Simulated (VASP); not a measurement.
# Vibrations of SnS2 at several levels of theory, part 3 of 3

How much do the zone-centre frequencies of SnS2 depend on the functional? The starting structure is a cell with measured lattice constants from the literature and the atomic positions of a computed structure of the Materials Project.

VASP 6.6.1.

Results so far: LDA A2u 337.2 cm⁻¹; LDA at the measured cell A2u 336.8 cm⁻¹; PBEsol A2u 340.0 cm⁻¹.

**5. Modes with PBE**

Level of this step: PBE; plane waves and PAW (Sn_d, S) (VASP).

PBE, the usual starting point, adds the gradient of the density. The cell comes from a relaxation at this level, not shown (81.09 Å³).

The input, INCAR:

```
SYSTEM = SnS2
PREC = Accurate
ENCUT = 450
EDIFF = 1E-08
NELM = 100
ISMEAR = 0
SIGMA = 0.03
LREAL = .FALSE.
ALGO = Normal
GGA = PE
NBANDS = 19
LORBIT = 11
LWAVE = .FALSE.
LCHARG = .FALSE.
KPAR = 4
IBRION = 8
LEPSILON = .TRUE.
LPEAD = .TRUE.
ISIF = 2
```

The input, POSCAR:

```
SnS2
1.0
    3.7000707265      0.0000000000      0.0000000000
   -1.8500353632      3.2043552450      0.0000000000
    0.0000000000      0.0000000000      6.8395478689
Sn S
1 2
Direct
    0.0000000000      0.0000000000      0.0000000000
    0.6666666667      0.3333333333      0.7838434032
    0.3333333333      0.6666666667      0.2161565968
```

The input, KPOINTS:

```
Automatic mesh
0
Gamma
10 10 6
0 0 0
```

Potentials, in the order of the species: Sn_d and S (PBE family, release 64).

Command:

```console
> mpirun -np 4 vasp_std
```

The program printed:

```text
[banner, memory and clock lines left out]
running    4 mpi-ranks, on    1 nodes
[...]
LDA part: xc-table for (Slater+PW92), standard interpolation
 POSCAR, INCAR and KPOINTS ok, starting setup
[...]
entering main loop
       N       E                     dE             d eps       ncg     rms          rms(c)
DAV:   1     0.200564822654E+03    0.20056E+03   -0.11419E+04  2767   0.139E+03
DAV:   2     0.953517635199E+01   -0.19103E+03   -0.18470E+03  3063   0.363E+02
DAV:   3    -0.129043847696E+02   -0.22440E+02   -0.22152E+02  3347   0.117E+02
DAV:   4    -0.137163708561E+02   -0.81199E+00   -0.81060E+00  3444   0.238E+01
[...]
DAV:  14    -0.132197152644E+02    0.38938E-07   -0.19779E-07  3508   0.276E-03    0.199E-03
DAV:  15    -0.132197152537E+02    0.10708E-07   -0.38162E-08  3383   0.124E-03    0.738E-04
DAV:  16    -0.132197152529E+02    0.75033E-09   -0.13938E-08  2477   0.679E-04
   1 F= -.13219715E+02 E0= -.13219715E+02  d E =-.203527E-19
 Linear response reoptimize wavefunctions to high precision
[...]
RMM:  13    -0.103596850170E+00   -0.40625E-08    0.82090E-08 22277   0.398E-05    0.306E-07
 first order change of Fermi-energy  -0.20723E-03
 force on displaced ion       2 direction 1 :  -3.504   0.000   0.000
 Born effective charge ion    2 direction 1 :  -2.442  -0.000  -0.000
 Linear response progress:
  Degree of freedom:   4/  4
       N       E                     dE             d eps       ncg     rms          rms(c)
RMM:   1    -0.128256520223E+00   -0.12826E+00    0.55801E-03  6293   0.194E+00
RMM:   2    -0.125415240227E+00    0.28413E-02   -0.27315E-03  5035   0.315E-01    0.180E-01
RMM:   3    -0.125308682475E+00    0.10656E-03   -0.29843E-04  5261   0.101E-01    0.729E-02
RMM:   4    -0.125358637871E+00   -0.49955E-04   -0.66134E-05  5573   0.501E-02    0.329E-02
[...]
RMM:   9    -0.125410993262E+00   -0.60166E-06    0.12687E-07  5258   0.444E-04    0.124E-04
RMM:  10    -0.125410589961E+00    0.40330E-06    0.55679E-08  5307   0.228E-04    0.257E-05
RMM:  11    -0.125410592749E+00   -0.27881E-08   -0.77415E-08  5770   0.118E-04    0.177E-05
 first order change of Fermi-energy   0.62451E+00
 force on displaced ion       2 direction 3 :  -0.000   0.000  -9.457
 Born effective charge ion    2 direction 3 :   0.000  -0.000  -0.602
 Born effective charges drift removed
 Linear response finished
```

Run time: 12 min. Hardware: 4 MPI ranks of AMD EPYC 7R43, shared host; peak memory 3.8 GiB; 48 min of CPU time.

Parts of OUTCAR (step 5):

```text
  Total        0.0059357      0.0059357      0.0005974      0.0000000     -0.0000000      0.0000000
  in kB        0.1172755      0.1172755      0.0118028      0.0000000     -0.0000000      0.0000000
  external PRESSURE =       0.0821180 kB  Pullay stress =       0.0000000 kB

 POSITION                                       TOTAL-FORCE (eV/Angst)
 -----------------------------------------------------------------------------------
      0.00000      0.00000      0.00000        -0.000000      0.000000      0.000000
      1.85004      1.06812      5.36113         0.000000      0.000000      0.001604
     -0.00000      2.13624      1.47841        -0.000000     -0.000000     -0.001604
 -----------------------------------------------------------------------------------
    total drift:                                0.000000      0.000000      0.000000

 MACROSCOPIC STATIC DIELECTRIC TENSOR (including local field effects in DFT)
 ------------------------------------------------------
           7.187467     0.000000    -0.000000
           0.000000     7.187467     0.000000
           0.000000     0.000000     3.456141
 ------------------------------------------------------

 MACROSCOPIC STATIC DIELECTRIC TENSOR IONIC CONTRIBUTION
 ------------------------------------------------------
           9.258974     0.000000     0.000000
           0.000000     9.258974     0.000000
           0.000000     0.000000     0.187000
 ------------------------------------------------------

[... 1 part as in an earlier step ...]

[... 1 further part left out ...]
```

With PBE the modes are A2u 335.4, A1g 295.7, Eu 193.5, Eg 187.6 cm⁻¹; the largest shift is -24.8 cm⁻¹, in Eg, from LDA.

**6. Modes with PBEsol + D3(BJ)**

D3 with Becke-Johnson damping keeps a finite attraction at short range. The cell comes from a relaxation at this level, not shown (63.42 Å³).

The input, INCAR:

```
SYSTEM = SnS2
PREC = Accurate
ENCUT = 450
EDIFF = 1E-08
NELM = 100
ISMEAR = 0
SIGMA = 0.03
LREAL = .FALSE.
ALGO = Normal
GGA = PS
IVDW = 12
NBANDS = 19
LORBIT = 11
LWAVE = .FALSE.
LCHARG = .FALSE.
KPAR = 4
IBRION = 6
NFREE = 2
POTIM = 0.015
NSW = 1
ISIF = 2
```

The input, POSCAR:

```
SnS2
1.0
    3.6247061360      0.0000000000      0.0000000000
   -1.8123530680      3.1390875950      0.0000000000
    0.0000000000      0.0000000000      5.5734214735
Sn S
1 2
Direct
    0.0000000000      0.0000000000      0.0000000000
    0.6666666667      0.3333333333      0.7355197831
    0.3333333333      0.6666666667      0.2644802169
```

KPOINTS is that of step 5.

Command:

```console
> mpirun -np 4 vasp_std
```

The program printed:

```text
[banner, memory and clock lines left out]
running    4 mpi-ranks, on    1 nodes
[...]
[... a notice as in an earlier step ...]

 LDA part: xc-table for (Slater+PW92), standard interpolation
 POSCAR, INCAR and KPOINTS ok, starting setup
[...]
entering main loop
       N       E                     dE             d eps       ncg     rms          rms(c)
DAV:   1     0.193003345749E+03    0.19300E+03   -0.11652E+04  2842   0.151E+03
DAV:   2     0.696851065196E+01   -0.18603E+03   -0.17960E+03  2960   0.376E+02
DAV:   3    -0.139426053338E+02   -0.20911E+02   -0.20456E+02  3374   0.114E+02
DAV:   4    -0.146577985634E+02   -0.71519E+00   -0.71363E+00  3318   0.220E+01
[...]
DAV:  12    -0.142281847098E+02   -0.17062E-05   -0.21473E-06  3472   0.107E-02    0.127E-02
DAV:  13    -0.142281852828E+02   -0.57295E-06   -0.98838E-07  2970   0.718E-03    0.226E-03
DAV:  14    -0.142281852844E+02   -0.15948E-08   -0.53336E-08  3549   0.167E-03
   1 F= -.15147091E+02 E0= -.15147091E+02  d E =-.768290E-24
[... from here on, the cycles between the ionic steps are left out ...]
   2 F= -.15146337E+02 E0= -.15146337E+02  d E =-.718202E-24
   3 F= -.15146337E+02 E0= -.15146337E+02  d E =-.730240E-24
   4 F= -.15145115E+02 E0= -.15145115E+02  d E =-.105901E-23
   5 F= -.15145115E+02 E0= -.15145115E+02  d E =-.105745E-23
   6 F= -.15146582E+02 E0= -.15146582E+02  d E =-.110899E-10
   7 F= -.15146582E+02 E0= -.15146582E+02  d E =-.110550E-10
   8 F= -.15145948E+02 E0= -.15145948E+02  d E =-.241083E-11
   9 F= -.15145931E+02 E0= -.15145931E+02  d E =-.313141E-20
 Finite differences progress:
  Degree of freedom:   4/  4
  Displacement:        2/  2
  Total:               8/  8
```

It took 6.3 min on 4 MPI ranks; peak memory 2.1 GiB.

Parts of OUTCAR (step 6):

```text
 Edisp (eV)   -0.91875

 Edisp (eV)   -0.91905

  Total      -0.09002    -0.09002    -0.22134    -0.00000     0.00000     0.00000
  in kB      -2.27438    -2.27438    -5.59207    -0.00000     0.00000     0.00000
  external pressure =       -3.38 kB  Pullay stress =        0.00 kB

 POSITION                                       TOTAL-FORCE (eV/Angst)
 -----------------------------------------------------------------------------------
      0.00000      0.00000      0.00000         0.000000     -0.000000     -0.130995
      1.81235      1.04636      4.08436        -0.000000      0.000000      0.152797
     -0.00000      2.09273      1.47406        -0.000000     -0.000000     -0.021802
 -----------------------------------------------------------------------------------
    total drift:                                0.000000     -0.000000     -0.000076

  FREE ENERGIE OF THE ION-ELECTRON SYSTEM (eV)
  ---------------------------------------------------
  free  energy   TOTEN  =       -15.1459309913 eV

  energy  without entropy=      -15.1459309913  energy(sigma->0) =      -15.14593099

[... 1 part as in an earlier step ...]

[... 2 further parts left out ...]
[key lines of the parts left out:]
E-fermi :   5.9412
```

The last energy, forces and stress in OUTCAR belong to the last displaced cell, not to that of POSCAR.

With PBEsol + D3(BJ) the modes are A2u 339.1, A1g 314.3, Eg 219.6, Eu 209.3 cm⁻¹; the largest shift is +7.2 cm⁻¹, in Eg, from LDA.

**7. Comparison**

| run | A2u | A1g | Eg | Eu | method | core minutes |
| --- | --- | --- | --- | --- | --- | --- |
| LDA | 337.2 | 308.3 | 212.4 | 205.9 | perturbation theory | 63.7 |
| LDA at the measured cell | 336.8 | 304.1 | 204.4 | 203.2 | perturbation theory | 60.1 |
| PBEsol | 340.0 | 304.6 | 199.7 | 203.3 | perturbation theory | 54.0 |
| PBE | 335.4 | 295.7 | 187.6 | 193.5 | perturbation theory | 48.0 |
| PBEsol + D3(BJ) | 339.1 | 314.3 | 219.6 | 209.3 | finite displacements | 25.3 |

Modes are in cm⁻¹, degenerate ones as one, matched between runs by symmetry and order. A number in brackets counts the listed modes of one symmetry from the lowest. The symmetry labels come from an automatic analysis and can be wrong where levels nearly coincide. Core minutes are wall time times ranks of the run shown, on a shared host.

**8. Outcome**

```yaml
a2u_lda: 337.2 cm⁻¹
eu_lda: 205.9 cm⁻¹
a2u_lda_at_the_measured_cell: 336.8 cm⁻¹
eu_lda_at_the_measured_cell: 203.2 cm⁻¹
a2u_pbesol: 340.0 cm⁻¹
eu_pbesol: 203.3 cm⁻¹
a2u_pbe: 335.4 cm⁻¹
eu_pbe: 193.5 cm⁻¹
a2u_pbesol_d3_bj: 339.1 cm⁻¹
eu_pbesol_d3_bj: 209.3 cm⁻¹
```

On the cells relaxed at each level, the A2u mode of SnS2, the highest of the listed ones in the run with LDA, lies between 335 cm⁻¹ (PBE) and 340 cm⁻¹ (PBEsol). On the cells relaxed at each level, the Eu mode of SnS2, the lowest of the listed ones in the run with LDA, lies between 193 cm⁻¹ (PBE) and 209 cm⁻¹ (PBEsol + D3(BJ)). Taking the measured cell, +4.3 % in volume, instead of the one relaxed with LDA moves Eg by -8.0 cm⁻¹. The edges differ by a +0.4 %, b +0.4 % and c +3.5 %. Some levels use perturbation theory and the others finite displacements, so their times can't be compared. The dielectric constants and Born charges in the logs aren't compared here; at a small gap they can be far off, and in a run without a gap they mean nothing. The bonds form layers, and most of these levels lack the dispersion that acts between them, which bears on the cells and on modes in which layers move against each other. The relaxed cells differ from the measured one by up to 16 % along an edge (PBE), so the modes are those of cells that far off. The frequencies are harmonic, and the splitting of polar modes by their long-range field is left out. Further runs on this material are not shown.

[Lines on the potential files, build, host, timing and source positions are cut from VASP's logs without a mark.]

[Logs are printed without paths, hosts, clocks, repeated set-up lines and the standing remarks that a program may print on its own settings, such as how far it seeks lower states.]

[Hosts, paths, dates, database ids (printed as entryN), source tags and the programs' standing remarks are cut or masked in the printed files.]
